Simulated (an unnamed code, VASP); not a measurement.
# HCl: VASP beside the unnamed code, part 2 of 2

Wanted: the spread between two codes on one cell, functional and k mesh.  The cell comes out of the VASP series on this material, whose earlier steps may have relaxed, scaled or displaced it; both programs get it as it stands.

VASP 6.6.1 and the unnamed code.

So far. Step 3 (VASP: band structure, PBEsol): The run ends at a pressure of -10.91 GPa.

## Step 6: VASP: band structure, PBEsol, spin-orbit coupling

Level of this step: PBEsol, spin-orbit coupling; plane waves and PAW (H, Cl) (VASP).

The same path points are solved in both programs, so levels can be compared one by one.

File INCAR:

```
SYSTEM = HCl
PREC = Accurate
ENCUT = 400
EDIFF = 1E-06
NELM = 100
ISMEAR = 0
SIGMA = 0.02
LREAL = .FALSE.
ALGO = Normal
GGA = PS
LNONCOLLINEAR = .TRUE.
MAGMOM = 0 0 0 0 0 0
NBANDS = 20
GGA_COMPAT = .FALSE.
LASPH = .TRUE.
LSORBIT = .TRUE.
LORBIT = 11
LWAVE = .FALSE.
LCHARG = .FALSE.
KPAR = 4
ISIF = 2
```

File POSCAR:

```
HCl
1.0
    0.0000000000      2.6750000000      2.8550000000
    2.5150000000      0.0000000000      2.8550000000
    2.5150000000      2.6750000000      0.0000000000
H Cl
1 1
Direct
    0.0000000000      0.0000000000      0.0000000000
    0.5000000000      0.5000000000      0.5000000000
```

File KPOINTS:

```
Automatic mesh
0
Gamma
10 10 10
0 0 0
```

File KPOINTS_OPT:

```
Line mode
16
Line-mode
Reciprocal
  0.00000000   0.00000000   0.00000000 GAMMA
  0.50000000   0.00000000   0.50000000 Y

  0.50000000   0.00000000   0.50000000 Y
  0.50000000   0.22301305   0.72301305 C

  0.50000000   0.22301305   0.72301305 C
  0.18664913   0.50000000   0.68664913 D

  0.18664913   0.50000000   0.68664913 D
  0.00000000   0.50000000   0.50000000 X

  0.00000000   0.50000000   0.50000000 X
  0.00000000   0.00000000   0.00000000 GAMMA

  0.00000000   0.00000000   0.00000000 GAMMA
  0.50000000   0.50000000   0.00000000 Z

  0.50000000   0.50000000   0.00000000 Z
  0.81335087   0.50000000   0.31335087 D1

  0.81335087   0.50000000   0.31335087 D1
  0.78738660   0.28738660   0.50000000 H

  0.78738660   0.28738660   0.50000000 H
  0.50000000   0.22301305   0.72301305 C

  0.50000000   0.77698695   0.27698695 C1
  0.50000000   0.50000000   0.00000000 Z

  0.00000000   0.50000000   0.50000000 X
  0.21261340   0.71261340   0.50000000 H1

  0.78738660   0.28738660   0.50000000 H
  0.50000000   0.00000000   0.50000000 Y

  0.50000000   0.50000000   0.50000000 L
  0.00000000   0.00000000   0.00000000 GAMMA
```

The projector-augmented-wave data sets are H and Cl (PBE family, release 64).

The run is started by

```sh
$ mpirun -np 4 vasp_ncl
```

Numbers of over 12 decimals in the logs are rounded to 6 here.

The log of the run:

```text
[banner, memory and clock lines left out]
running    4 mpi-ranks, on    1 nodes
[...]
[... a notice as in an earlier step ...]

 LDA part: xc-table for (Slater+PW92), standard interpolation
 POSCAR, INCAR and KPOINTS ok, starting setup
[...]
entering main loop
       N       E                     dE             d eps       ncg     rms          rms(c)
DAV:   1     0.314998606692E+02    0.31500E+02   -0.24996E+03  6840   0.518E+02
DAV:   2    -0.130973164176E+01   -0.32810E+02   -0.29481E+02  8376   0.119E+02
DAV:   3    -0.364914196716E+01   -0.23394E+01   -0.23074E+01  8824   0.335E+01
DAV:   4    -0.367116760357E+01   -0.22026E-01   -0.22019E-01  8568   0.380E+00
[...]
DAV:  10    -0.327324008126E+01   -0.35382E-04   -0.31014E-04  7480   0.126E-01    0.820E-02
DAV:  11    -0.327322642097E+01    0.13660E-04   -0.21982E-05  7856   0.321E-02    0.199E-02
DAV:  12    -0.327322631382E+01    0.10715E-06   -0.62936E-07  7328   0.579E-03
   1 F= -.32732263E+01 E0= -.32731771E+01  d E =-.985060E-04  mag=     0.0000     0.0000     0.0000
 Start KPOINTS_OPT (optional k-point list driver)
k-point batch [1-171\208]
       N       E                     dE             ncg
DAV:   1    -0.287714645968E+04   -0.41149E+05     6840
DAV:   2    -0.786350187887E+04   -0.49864E+04     8448
DAV:   3    -0.819297227141E+04   -0.32947E+03     9108
DAV:   4    -0.819611868772E+04   -0.31464E+01     8668
DAV:   5    -0.819616660563E+04   -0.47918E-01     8900
DAV:   6    -0.819616750102E+04   -0.89539E-03     8828
DAV:   7    -0.819616751972E+04   -0.18698E-04     8896
DAV:   8    -0.819616752007E+04   -0.35133E-06     6292
k-point batch [172-208\208]
       N       E                     dE             ncg
DAV:   1     0.303636340003E+05   -0.77199E+04     1480
DAV:   2     0.291993564632E+05   -0.11643E+04     1856
DAV:   3     0.291240873572E+05   -0.75269E+02     1900
DAV:   4     0.291233414842E+05   -0.74587E+00     1916
DAV:   5     0.291233303797E+05   -0.11105E-01     1860
DAV:   6     0.291233301727E+05   -0.20700E-03     1980
DAV:   7     0.291233301683E+05   -0.43270E-05     1876
DAV:   8     0.291233301683E+05   -0.81818E-07     1284
```

OUTCAR, selected parts (step 6):

```text
  Total       -3.8736956     -2.4522933     -1.5183082      0.0000000      0.0000000      0.0000000
  in kB     -161.5616165   -102.2786806    -63.3246269      0.0000000      0.0000000      0.0000000
  external PRESSURE =    -109.0549747 kB  Pullay stress =       0.0000000 kB

 POSITION                                       TOTAL-FORCE (eV/Angst)
 -----------------------------------------------------------------------------------
      0.00000      0.00000      0.00000        -0.000000      0.000000     -0.000000
      2.51500      2.67500      2.85500         0.000000     -0.000000      0.000000
 -----------------------------------------------------------------------------------
    total drift:                                0.000000      0.000000      0.000000

  FREE ENERGIE OF THE ION-ELECTRON SYSTEM (eV)
  ---------------------------------------------------
  free  energy   TOTEN  =        -3.2732263138 eV

  energy  without entropy=       -3.2731278078  energy(sigma->0) =       -3.27317706

 magnetization (x)
# of ion       s       p       d       tot
------------------------------------------
    1        0.000   0.000   0.000   0.000
    2        0.000   0.000   0.000   0.000
--------------------------------------------------
tot          0.000   0.000   0.000   0.000

 magnetization (y)
# of ion       s       p       d       tot
------------------------------------------
    1        0.000   0.000   0.000   0.000
    2       -0.000   0.000   0.000   0.000
--------------------------------------------------
tot          0.000   0.000   0.000   0.000

 magnetization (z)
# of ion       s       p       d       tot
------------------------------------------
    1        0.000  -0.000   0.000  -0.000
    2       -0.000  -0.000   0.000  -0.000
--------------------------------------------------
tot         -0.000  -0.000   0.000  -0.000

[... 1 part as in an earlier step ...]

[... 2 further parts left out ...]
[key lines of the parts left out:]
E-fermi :  -1.8299
```

The run ends at a pressure of -10.91 GPa.

## Step 7: unnamed code: band structure, PBEsol, spin-orbit coupling

The same cell, functional, mesh and smearing now go to the unnamed code, which takes its cutoff from its data sets.

The cell comes out of the VASP series on this material, whose earlier steps may have relaxed, scaled or displaced it; both programs get it as it stands.

File input.yaml:

```yaml
crystal:
  lattice:
    - [0.0, 2.675, 2.855]
    - [2.515, 0.0, 2.855]
    - [2.515, 2.675, 0.0]
  atoms:
    - { symbol: H, position: [0.0, 0.0, 0.0] }
    - { symbol: Cl, position: [0.5, 0.5, 0.5] }
hamiltonian:
  xc: pbesol
  pseudopotentials: { kind: paw_fr }
magnetization:
  noncollinear: true
  spin_orbit: true
kpoints:
  mp_grid: { grid: [10, 10, 10] }
  band_path:
    path:
      - [0.0, 0.0, 0.0]
      - [0.23333, 0.0, 0.23333]
      - [0.46667, 0.0, 0.46667]
      - [0.5, 0.07434, 0.57434]
      - [0.5, 0.17841, 0.67841]
      - [0.43733, 0.27841, 0.71574]
      - [0.2911, 0.40767, 0.69877]
      - [0.17421, 0.5, 0.67421]
      - [0.07466, 0.5, 0.57466]
      - [0.0, 0.5, 0.5]
      - [0.0, 0.26667, 0.26667]
      - [0.0, 0.03333, 0.03333]
      - [0.16667, 0.16667, 0.0]
      - [0.4, 0.4, 0.0]
      - [0.56267, 0.5, 0.06267]
      - [0.72979, 0.5, 0.22979]
      - [0.80989, 0.47165, 0.33824]
      - [0.79777, 0.37243, 0.42534]
      - [0.78739, 0.28739, 0.5]
      - [0.65327, 0.25735, 0.60407]
      - [0.51916, 0.2273, 0.70815]
      - [0.5, 0.68466, 0.18466]
      - [0.5, 0.53693, 0.03693]
      - [0.0567, 0.5567, 0.5]
      - [0.15592, 0.65592, 0.5]
      - [0.74907, 0.24907, 0.5]
      - [0.61495, 0.11495, 0.5]
      - [0.5, 0.5, 0.5]
      - [0.26667, 0.26667, 0.26667]
      - [0.0, 0.0, 0.0]
    npoints: 1
scf:
  occupations: { method: gaussian, width: 0.02 }
  n_extra_bands: 14
output:
  forces: true
  stress: true
  eigenvalues: true
```

The run is started by

```sh
$ dft run input.yaml --threads 2 --pin off --max-ram 4608MiB --backend cpu --events-out ev --progress --plain --runs-dir out
```

The log of the run:

```text
[...]
non-collinear run that drives no moment, with spin-orbit: no starting moment large enough to seed its density (crystal.atoms[].spin), no starting occupations that ask for one, no magnetisation constraint and no magnetic field, so the semilocal B_xc is pinned to zero
Crystal: 2 atoms, lattice volume = 38.415 Å³
[...]
k-point 1: bands = [... 4 lower, -1.1209, -1.1209, -0.9931, -0.9931, -0.1803, -0.1803, 10.0070, 10.0070, ... 10 higher]
  k-point 2: bands = [... 4 lower, -1.1627, -1.1627, -1.0670, -1.0670, 0.5839, 0.5839, 8.9550, 8.9550, ... 10 higher]
  k-point 170: bands = [... 4 lower, -1.7912, -1.7912, -1.4770, -1.4770, -1.0778, -1.0778, 8.5383, 8.5383, ... 10 higher]
[key lines of the parts left out:]
SCF converged after 8 iterations
Magnetization: |M| = 0.0000 μB,  M = (+0.0000, +0.0000, +0.0000) μB
Free energy (F): -1074.440815 eV
Fermi energy:    -0.987157 eV
P = ⅓ Tr σ = -10.7717 GPa (-107.717 kbar)
```

Wall time 9.2 s (2 threads of Intel Xeon Platinum 8488C (Sapphire Rapids), shared host); peak memory 0.53 GiB; 17 s of CPU time.

## Step 8: Comparison

What differs besides the data sets and the points named for the pairs above, as far as they apply: spin-orbit coupling enters by fully relativistic files in the unnamed code and inside the spheres in VASP. Total energies have different zeros and are not compared.

Both answers:

```tsv
quantity	unnamed code	VASP	difference
pressure (GPa)	-10.77	-10.91	+0.13
```

Levels from 3 eV below to 2 eV above the Fermi level differ by 2 meV r.m.s. and 5 meV at most; each VASP level is matched to the nearest of the unnamed code, which flatters the figure a little.

## Step 9: Looking for the cause

An all-electron run, which needs no data sets, serves as referee.

```tsv
run	r.m.s. difference of levels near the Fermi level (meV)
as above	2.2
The unnamed code's all-electron LAPW method	2.3
```

The further unnamed-code run took 37 s on 2 threads of Intel Xeon Platinum 8488C (Sapphire Rapids), shared host.

## Step 10: Summary of results

```
r.m.s. difference of levels near the Fermi level (band structure, PBEsol)                      : 1.9 meV
r.m.s. difference of levels near the Fermi level (band structure, PBEsol, spin-orbit coupling) : 2.2 meV
```

**Reading.** The r.m.s. difference of levels near the Fermi level is 2.2 meV (band structure, PBEsol, spin-orbit coupling), within the 80 meV picked in this series as the mark of a large difference. For band structure, PBEsol: no further run halves the r.m.s. difference of levels near the Fermi level; only the unnamed code's side was varied. The all-electron run, which needs no data set, lies 2.2 meV from VASP, against 1.9 for the unnamed code's PAW result. For band structure, PBEsol, spin-orbit coupling: no further run halves the r.m.s. difference of levels near the Fermi level; only the unnamed code's side was varied. The all-electron run, which needs no data set, lies 2.3 meV from VASP, against 2.2 for the unnamed code's PAW result. Differences of this kind measure data sets and numerical settings, not the functional's error against experiment.

[Lines on the potential files, build, host, timing and source positions are cut from VASP's logs without a mark.]

[Logs are printed without paths, hosts, clocks, repeated set-up lines and the standing remarks that a program may print on its own settings, such as how far it seeks lower states.]

[Hosts, paths, dates, database ids (printed as entryN), source tags and the programs' standing remarks are cut or masked in the printed files.]
